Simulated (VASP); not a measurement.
Set up this calculation in VASP 6.6.1, as the native input.

```
Task                   : single point
Functional             : PBE
Potentials or basis    : VASP PAW PBE potentials, release 64 (B, Bi_d)
Cutoff                 : 520 eV
k mesh                 : 6 × 6 × 6
Occupations            : gaussian, width 0.1 eV
Spin                   : no spin polarisation
Dipole correction      : no
Further INCAR settings : ALGO = Normal; EDIFF = 1e-06; NBANDS = 16
```

The structure of BiB lies in POSCAR:

```
BiB
1.0
    3.3618942333      0.0000000000      0.0000000000
   -1.6711488599      2.9171208964      0.0000000000
   -0.8453726867     -1.4585604481      4.0515526279
B Bi
1 1
Direct
    0.9796430000      0.9834990000      0.0018060000
    0.6685060000      0.3323850000      0.9849990000
```

The cell comes from a database or a generator and needn't be the stable form of this composition.

The cell isn't the ideal one: N replaced by Bi, lengths x 1.298, strained and moved within the space group.

The input as run:

INCAR

```
SYSTEM = BiB
  PREC = Accurate
  ENCUT = 520
  EDIFF = 1E-6
  ISMEAR = 0
  SIGMA = 0.1
  LREAL = .FALSE.
  LASPH = .TRUE.
  NELM = 100
  ALGO = Normal
  ISIF = 2
  LWAVE = .FALSE.
  LCHARG = .FALSE.
  GGA = PE
  NBANDS = 16
```

KPOINTS

```
Automatic mesh
0
G
  6 6 6
  0 0 0
```

Potentials or basis: VASP PAW PBE potentials, release 64 (B, Bi_d).

Run with:

```bash
$ cat potpaw_PBE.64/B/POTCAR potpaw_PBE.64/Bi_d/POTCAR > POTCAR
$ mpirun -np 1 vasp_std > vasp.out
```

It gave:

* Pressure: 52.7 GPa
* Largest force: 3.222 eV/Å
* Band gap on the k mesh: none (metal or under the smearing width)

Caveat: the k mesh is coarse (spacing up to 0.38 Å⁻¹), so the values aren't converged; so large a pressure means that the cell lies far from this level's equilibrium, or that cutoff or potentials fall short; spin-orbit coupling is left out, which moves the levels of the heavy elements; forces of over 1 eV/Å show positions far from the minimum, so gaps and moduli don't describe the material at rest.

Run time: 41 s on 1 thread of Intel(R) Xeon(R) Platinum 8559C (Emerald Rapids), on a shared host, peak memory 0.21 GiB.
